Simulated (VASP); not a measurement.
**BaAlSiH under changes of volume**

One of the cells (21.832 Å³/atom); the others are scaled copies at fixed shape and fractional positions:

```
Ba Si Al H
1.0
     4.36293    0.00000    0.00000
    -2.18147    3.77841    0.00000
     0.00000    0.00000    5.29740
Ba Si Al H
1 1 1 1
Direct
  0.00000 0.00000 0.00044
  0.33333 0.66667 0.54231
  0.66667 0.33333 0.46525
  0.66667 0.33333 0.13491
```

The cell comes from a database or a generator and needn't be the stable form of this composition.

* Program: VASP 6.6.1
* Functional: PBE
* Potentials or basis: VASP PAW PBE potentials, release 64 (Ba_sv, Si, Al, H)
* Cutoff: 520 eV
* k mesh: 7 × 7 × 5
* Occupations: fermi-dirac, width 0.05 eV
* Spin: no spin polarisation

| volume (Å³/atom) | energy over the lowest point (meV/atom) | pressure (GPa) | gap on the mesh (eV) | largest force (eV/Å) |
| --- | --- | --- | --- | --- |
| 20.120 | 12.68 | 3.7 | 0.81 | 0.199 |
| 20.548 | 4.58 | 2.3 | 0.82 | 0.143 |
| 20.976 | 0.00 | 1.1 | 0.82 | 0.090 |
| 21.832 | 0.01 | -1.1 | 0.82 | 0.040 |
| 22.260 | ? | ? | ? | ? |
| 22.688 | 10.33 | -2.8 | 0.83 | 0.122 |

What does the run at 22.260 Å³/atom give?

Energy over the lowest point 4.01 meV/atom; pressure -2.0 GPa; gap on the mesh 0.83 eV; largest force 0.082 eV/Å.

Worked out: A Birch-Murnaghan fit of order 3 (a polynomial in V^(-2/3)) to the other rows has its minimum at 21.40 Å³/atom with B0 = V·E''(V) = 53 GPa and B' = 4.2 at fixed shape and positions, which overstates the stiffness. It gives 4.01 meV/atom at 22.260 Å³/atom, against the run's 4.01, and -dE/dV = -1.9 GPa, against -2.0. 

Energies are extrapolated to zero smearing.

Caveats: spin-orbit coupling is left out, which moves the levels of the heavy elements; an odd mesh through Γ misses points on the zone boundary, where band edges often lie.

Time and hardware: 6 timed runs behind this (PBE equation of state; inputs of 4 atoms) needed 30 to 38 s of wall time each (median 30 s), on one MPI rank of Intel Xeon Platinum 8259CL (Skylake/Cascade Lake). Launch command: `mpirun -np 1 vasp_std > vasp.out`. The hosts were shared, so the times are rough.
